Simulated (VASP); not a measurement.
# YHg (P4mm) in VASP: further runs

The runs below take YHg through single point, with PBEsol.

Program: VASP 6.6.1. These are calculated values, not measurements. Logs are shortened: lines on timing, memory, paths and dates and some standing lists are left out, and cuts for length are marked.

## 1. The cell of the first run

Symmetry: P4mm, No. 99, tetragonal system. Conventional cell: a = 3.682 Å, b = 3.682 Å, c = 3.682 Å, α = 90.00°, β = 90.00°, γ = 90.00°. Within 4.2 Å of Y (site symmetry 4mm) lie 8 Hg at 3.16 to 3.22 Å and 6 Y at 3.68 Å. Within 4.2 Å of Hg (site symmetry 4mm) lie 8 Y at 3.16 to 3.22 Å and 6 Hg at 3.68 Å.

## 2. Single point, PBEsol (all Y atoms moved +0.050 Å, as atom 1 along Cartesian [0 0 1])

File INCAR:

```
  PREC = Accurate
  ENCUT = 520
  EDIFF = 1E-7
  ISMEAR = 0
  SIGMA = 0.15
  LREAL = False
  LASPH = True
  NELM = 100
  ALGO = Fast
  ISIF = 2
  LWAVE = False
  LCHARG = False
  GGA = PS
  NBANDS = 18
```

File KPOINTS:

```
regular mesh
0
Gamma
  14 14 14
```

File POSCAR:

```
YHg
1.0
    3.6820000000      0.0000000000      0.0000000000
    0.0000000000      3.6820000000      0.0000000000
    0.0000000000      0.0000000000      3.6820000000
Y Hg
1 1
Direct
    0.5000000000      0.5000000000      0.5135795763
    0.0000000000      0.0000000000      0.0000000000
```

Potentials or basis: VASP PAW PBE potentials, release 64 (Y_sv, Hg).

On the command line:

```console
> cat potpaw_PBE.64/Y_sv/POTCAR potpaw_PBE.64/Hg/POTCAR > POTCAR
> mpirun -np 1 vasp_std > vasp.out
```

OUTCAR:

```text
PREC = Accurate
   ENCUT = 520
   EDIFF = 1E-7
   ISMEAR = 0
   LREAL = False
   LASPH = True
   NELM = 100
   ISIF = 2
   GGA = PS

 ion  position               nearest neighbor table
   1  0.500  0.500  0.514-   2 3.16   2 3.16   2 3.16   2 3.16   2 3.22   2 3.22   2 3.22   2 3.22

   2  0.000  0.000  0.000-   1 3.16   1 3.16   1 3.16   1 3.16   1 3.22   1 3.22   1 3.22   1 3.22

  LATTYP: Found a simple cubic cell.
 ALAT       =     3.6820000000

  Lattice vectors:

 A1 = (   3.6820000000,   0.0000000000,   0.0000000000)
 A2 = (   0.0000000000,   3.6820000000,   0.0000000000)
 A3 = (   0.0000000000,   0.0000000000,   3.6820000000)

Analysis of symmetry for initial positions (statically):
=====================================================================
 Subroutine PRICEL returns:
 Original cell was already a primitive cell.

 Routine SETGRP: Setting up the symmetry group for a
 simple cubic supercell.

 Subroutine GETGRP returns: Found  8 space group operations
 (whereof  8 operations were pure point group operations)
 out of a pool of 48 trial point group operations.

The static configuration has the point symmetry C_4v.

Analysis of symmetry for dynamics (positions and initial velocities):
=====================================================================
 Subroutine PRICEL returns:
 Original cell was already a primitive cell.

 Routine SETGRP: Setting up the symmetry group for a
 simple cubic supercell.

 Subroutine GETGRP returns: Found  8 space group operations
 (whereof  8 operations were pure point group operations)
 out of a pool of 48 trial point group operations.

The dynamic configuration has the point symmetry C_4v.

 Subroutine INISYM returns: Found  8 space group operations
 (whereof  8 operations are pure point group operations),
 and found     1 'primitive' translations

----------------------------------------------------------------------------------------

                                     Primitive cell

  volume of cell :      49.9173

  direct lattice vectors                    reciprocal lattice vectors
     3.682000000  0.000000000  0.000000000     0.271591526  0.000000000  0.000000000
     0.000000000  3.682000000  0.000000000     0.000000000  0.271591526  0.000000000
     0.000000000  0.000000000  3.682000000     0.000000000  0.000000000  0.271591526

  length of vectors
     3.682000000  3.682000000  3.682000000     0.271591526  0.271591526  0.271591526

  position of ions in fractional coordinates (direct lattice)
     0.500000000  0.500000000  0.513579576
     0.000000000  0.000000000  0.000000000

  ion indices of the primitive-cell ions
   primitive index   ion index
                 1           1
                 2           2

----------------------------------------------------------------------------------------

 KPOINTS: regular mesh

Automatic generation of k-mesh.
 Grid dimensions read from file:
 generate k-points for:   14   14   14

 Generating k-lattice:

  Cartesian coordinates                     Fractional coordinates (reciprocal lattice)
     0.019399395  0.000000000  0.000000000     0.071428571  0.000000000  0.000000000
     0.000000000  0.019399395  0.000000000     0.000000000  0.071428571  0.000000000
     0.000000000  0.000000000  0.019399395     0.000000000  0.000000000  0.071428571

  Length of vectors
     0.019399395  0.019399395  0.019399395

  Shift w.r.t. Gamma in fractional coordinates (k-lattice)
     0.000000000  0.000000000  0.000000000

 Subroutine IBZKPT returns following result:
 ===========================================

 Found    288 irreducible k-points:

 Following reciprocal coordinates:
            Coordinates               Weight
  0.000000  0.000000  0.000000      1.000000
  0.071429  0.000000  0.000000      4.000000
  0.000000  0.000000  0.071429      2.000000
  0.142857  0.000000  0.000000      4.000000
  0.000000  0.000000  0.142857      2.000000
  0.214286  0.000000  0.000000      4.000000
[... 16 lines left out ...]
  0.071429  0.000000  0.214286      8.000000
  0.285714  0.071429  0.000000      8.000000
 [... further k-points ...]
   k-points           NKPTS =    288   k-points in BZ     NKDIM =    288   number of bands    NBANDS=     18
   number of dos      NEDOS =    301   number of ions     NIONS =      2
   total plane-waves  NPLWV =  21952
   dimension x,y,z NGX =    28 NGY =   28 NGZ =   28
   dimension x,y,z NGXF=    56 NGYF=   56 NGZF=   56
   ions per type =               1   1
   NGX,Y,Z   is equivalent  to a cutoff of  12.64, 12.64, 12.64 a.u.
   NGXF,Y,Z  is equivalent  to a cutoff of  25.28, 25.28, 25.28 a.u.
 SYSTEM =  unknown system
   PREC   = accura    normal or accurate (medium, high low for compatibility)
   ISTART =      0    job   : 0-new  1-cont  2-samecut
   ICHARG =      2    charge: 1-file 2-atom 10-const
   ISPIN  =      1    spin polarized calculation?
   LNONCOLLINEAR =      F non collinear calculations
   LSORBIT =      F    spin-orbit coupling
   LASPH  =      T    aspherical Exc in radial PAW
   ENCUT  =  520.0 eV  38.22 Ry    6.18 a.u.   6.85  6.85  6.85*2*pi/ulx,y,z
   NELM   =    100;   NELMIN=  2; NELMDL= -5     # of ELM steps
   EDIFF  = 0.1E-06   stopping-criterion for ELM
   LREAL  =      F    real-space projection
   EDIFFG = 0.1E-05   stopping-criterion for IOM
   NSW    =      0    number of steps for IOM
   IBRION =     -1    ionic relax: 0-MD 1-quasi-New 2-CG
   NFREE  =      0    steps in history (QN), initial steepest desc. (CG)
   ISIF   =      2    stress and relaxation
   ISYM   =      2    0-nonsym 1-usesym 2-fastsym
   POTIM  = 0.5000    time-step for ionic-motion
   TEBEG  =    0.0;   TEEND  =   0.0 temperature during run
   PSTRESS=    0.0 pullay stress
   NELECT =      23.0000    total number of electrons
   NUPDOWN=      -1.0000    fix difference up-down
   EMIN   =  10.00;   EMAX   =-10.00  energy-range for DOS
   EFERMI =   0.00;   METHOD = LEGACY
   ISMEAR =     0;   SIGMA  =   0.15  broadening in eV -4-tet -1-fermi 0-gaus
   EFERMI_NEDOS =   21; number of points for ismear=-14 and -15
   IALGO  =     68    algorithm
   IMIX   =      4    mixing-type and parameters
     AMIX     =   0.40;   BMIX     =  1.00
     AMIX_MAG =   1.60;   BMIX_MAG =  1.00
  volume/ion in A,a.u.               =      24.96       168.43
  Fermi-wavevector in a.u.,A,eV,Ry     =   1.264446  2.389457 21.753321  1.598824
  Thomas-Fermi vector in A             =   2.397751
   LORBIT       =      0    0 simple, 1 ext, 2 COOP (PROOUT), +10 PAW based schemes
   GGA     = PS    functional components
   LHFCALC =     F    Hartree Fock is set to
   AEXX    =    0.0000 exact exchange contribution
   IVDW    =     0    specifies the selected vdW correction
   LEPSILON=     F    determine dielectric tensor
   LRPA    =     F    only Hartree local field effects (RPA)
 non-spin polarized calculation
 RMM-DIIS sequential band-by-band and
 Gauss-broadening in eV      SIGMA  =   0.15
  energy-cutoff  :      520.00
  volume of cell :       49.92
 maximum number of plane-waves:      1376
 NGX is ok and might be reduce to    28
   NGX = 13   NGY = 13   NGZ = 13

 number of electron      23.0000003 magnetization

 Free energy of the ion-electron system (eV)
  ---------------------------------------------------
  ext. energy  EPLUGINS =         0.00000000
  ---------------------------------------------------
  free energy    TOTEN  =        -8.62040393 eV

  energy without entropy =       -8.59770790  energy(sigma->0) =       -8.60905591

 E-fermi :   3.8865     XC(G=0): -10.7515

 val. band max:        3.8668999703   @ k =   0.2143   0.2143   0.2857
 cond. band min:       3.8939050213   @ k =   0.2143   0.2143   0.2143
 fundamental gap:      0.0270050510
 Fermi energy:         3.8865011963

 k-point     1 :       0.0000    0.0000    0.0000
  band No.  band energies     occupation
      1     -39.2052      2.00000
      2     -19.1048      2.00000
      3     -19.1048      2.00000
      4     -19.1040      2.00000
      5      -4.1289      2.00000
      6      -3.8660      2.00000
[... 10 lines left out ...]
     17       8.3409      0.00000
     18       8.3513      0.00000

 k-point     2 :       0.0714    0.0000    0.0000
  band No.  band energies     occupation
      1     -39.2044      2.00000
      2     -19.1183      2.00000
      3     -19.1039      2.00000
      4     -19.1031      2.00000
      5      -4.0565      2.00000
      6      -3.8567      2.00000
[... 10 lines left out ...]
     17       8.9094      0.00000
     18       8.9154      0.00000

 k-point     3 :       0.0000    0.0000    0.0714
  band No.  band energies     occupation
      1     -39.2044      2.00000
      2     -19.1175      2.00000
      3     -19.1039      2.00000
      4     -19.1039      2.00000
      5      -4.0566      2.00000
      6      -3.8584      2.00000
[... 10 lines left out ...]
     17       8.9069      0.00000
     18       8.9069      0.00000

 k-point     4 :       0.1429    0.0000    0.0000
  band No.  band energies     occupation
      1     -39.2021      2.00000
      2     -19.1559      2.00000
      3     -19.1014      2.00000
      4     -19.1006      2.00000
      5      -3.8777      2.00000
      6      -3.8354      2.00000
[... 10 lines left out ...]
     17       9.7628      0.00000
     18       9.7641      0.00000

 k-point     5 :       0.0000    0.0000    0.1429
  band No.  band energies     occupation
      1     -39.2021      2.00000
      2     -19.1551      2.00000
      3     -19.1014      2.00000
      4     -19.1014      2.00000
      5      -3.8779      2.00000
      6      -3.8369      2.00000
[... 10 lines left out ...]
     17       9.7593      0.00000
     18       9.7593      0.00000

 k-point     6 :       0.2143    0.0000    0.0000
  band No.  band energies     occupation
      1     -39.1988      2.00000
      2     -19.2096      2.00000
      3     -19.0979      2.00000
      4     -19.0971      2.00000
      5      -3.8042      2.00000
      6      -3.7442      2.00000
[... 10 lines left out ...]
     17      10.6830      0.00000
     18      10.6869      0.00000

 k-point     7 :       0.0000    0.0000    0.2143
  band No.  band energies     occupation
      1     -39.1988      2.00000
      2     -19.2088      2.00000
      3     -19.0979      2.00000
      4     -19.0979      2.00000
      5      -3.8055      2.00000
      6      -3.7439      2.00000
[... 10 lines left out ...]
     17      10.6821      0.00000
     18      10.6821      0.00000

 k-point     8 :       0.2857    0.0000    0.0000
  band No.  band energies     occupation
      1     -39.1951      2.00000
      2     -19.2685      2.00000
      3     -19.0939      2.00000
      4     -19.0931      2.00000
      5      -3.7690      2.00000
      6      -3.6423      2.00000
[... 10 lines left out ...]
     17      11.6514      0.00000
     18      11.6636      0.00000
[... 229 lines left out ...]
     17       9.3655      0.00000
     18       9.9776      0.00000

 k-point    20 :       0.0714    0.0000    0.1429
  band No.  band energies     occupation
      1     -39.2013      2.00000
      2     -19.1541      2.00000
      3     -19.1144      2.00000
      4     -19.1005      2.00000
      5      -3.8392      2.00000
      6      -3.8027      2.00000
[... 10 lines left out ...]
     17       9.3620      0.00000
     18       9.9752      0.00000

 k-point    21 :       0.2143    0.0714    0.0000
  band No.  band energies     occupation
      1     -39.1980      2.00000
      2     -19.2083      2.00000
      3     -19.1107      2.00000
      4     -19.0960      2.00000
      5      -3.7890      2.00000
      6      -3.7148      2.00000
[... 10 lines left out ...]
     17      10.2080      0.00000
     18      10.8263      0.00000

 k-point    22 :       0.0000    0.2143    0.0714
  band No.  band energies     occupation
      1     -39.1980      2.00000
      2     -19.2083      2.00000
      3     -19.1098      2.00000
      4     -19.0968      2.00000
      5      -3.7897      2.00000
      6      -3.7141      2.00000
[... 10 lines left out ...]
     17      10.2052      0.00000
     18      10.8288      0.00000

 k-point    23 :       0.0714    0.0000    0.2143
  band No.  band energies     occupation
      1     -39.1980      2.00000
      2     -19.2074      2.00000
      3     -19.1107      2.00000
      4     -19.0968      2.00000
      5      -3.7905      2.00000
      6      -3.7141      2.00000
[... 10 lines left out ...]
     17      10.2048      0.00000
     18      10.8249      0.00000

 k-point    24 :       0.2857    0.0714    0.0000
  band No.  band energies     occupation
      1     -39.1943      2.00000
      2     -19.2668      2.00000
      3     -19.1064      2.00000
      4     -19.0919      2.00000
      5      -3.7540      2.00000
      6      -3.6219      2.00000
[... 10 lines left out ...]
     17      11.0449      0.00000
     18      11.7426      0.00000

 [... further k-points ...]

------------------------ aborting loop because EDIFF is reached ----------------------------------------

  FORCE on cell =-STRESS in cart. coord.  units (eV):
  Direction    XX          YY          ZZ          XY          YZ          ZX
  --------------------------------------------------------------------------------------
  -------------------------------------------------------------------------------------
  Total       -0.2913622     -0.2913622     -0.2988796      0.0000000      0.0000000      0.0000000
  in kB       -9.3517405     -9.3517405     -9.5930219      0.0000000      0.0000000      0.0000000
  external PRESSURE =      -9.4321676 kB  Pullay stress =       0.0000000 kB

 VOLUME and BASIS-vectors are now :
 -----------------------------------------------------------------------------
  energy-cutoff  :      520.00
  volume of cell :       49.92
      direct lattice vectors                 reciprocal lattice vectors
     3.682000000  0.000000000  0.000000000     0.271591526  0.000000000  0.000000000
     0.000000000  3.682000000  0.000000000     0.000000000  0.271591526  0.000000000
     0.000000000  0.000000000  3.682000000     0.000000000  0.000000000  0.271591526

 POSITION                                       TOTAL-FORCE (eV/Angst)
 -----------------------------------------------------------------------------------
      1.84100      1.84100      1.89100         0.000000      0.000000     -0.107913
      0.00000      0.00000      0.00000        -0.000000     -0.000000      0.107913
 -----------------------------------------------------------------------------------
    total drift:                                0.000000      0.000000      0.000048

  FREE ENERGIE OF THE ION-ELECTRON SYSTEM (eV)
  ---------------------------------------------------
  free  energy   TOTEN  =        -8.6204039292 eV

  energy  without entropy=       -8.5977078965  energy(sigma->0) =       -8.60905591
```

It took 2.4 min on 1 thread of Intel Xeon 6975P-C (Granite Rapids), shared host; peak memory 0.41 GiB.

What came out:

```yaml
Free_energy: -8.6204 eV
Pressure: -0.9 GPa
Largest_force: 0.108 eV/Å
Band_gap_on_the_k_mesh: zero (an odd number of electrons rules out a gap without spin polarisation)
```

Forces on the atoms (eV/Å):
```
Y    0.000  0.000 -0.108
Hg   0.000  0.000  0.108
```

Caveat: the cell differs from its parent crystal (all Y atoms moved +0.050 Å, as atom 1 along Cartesian [0 0 1]); the PAW data sets were made with another functional, which shifts forces and pressure a little; spin-orbit coupling is left out, which moves the levels of the heavy elements.

(Part 1 of 2 ends here.)
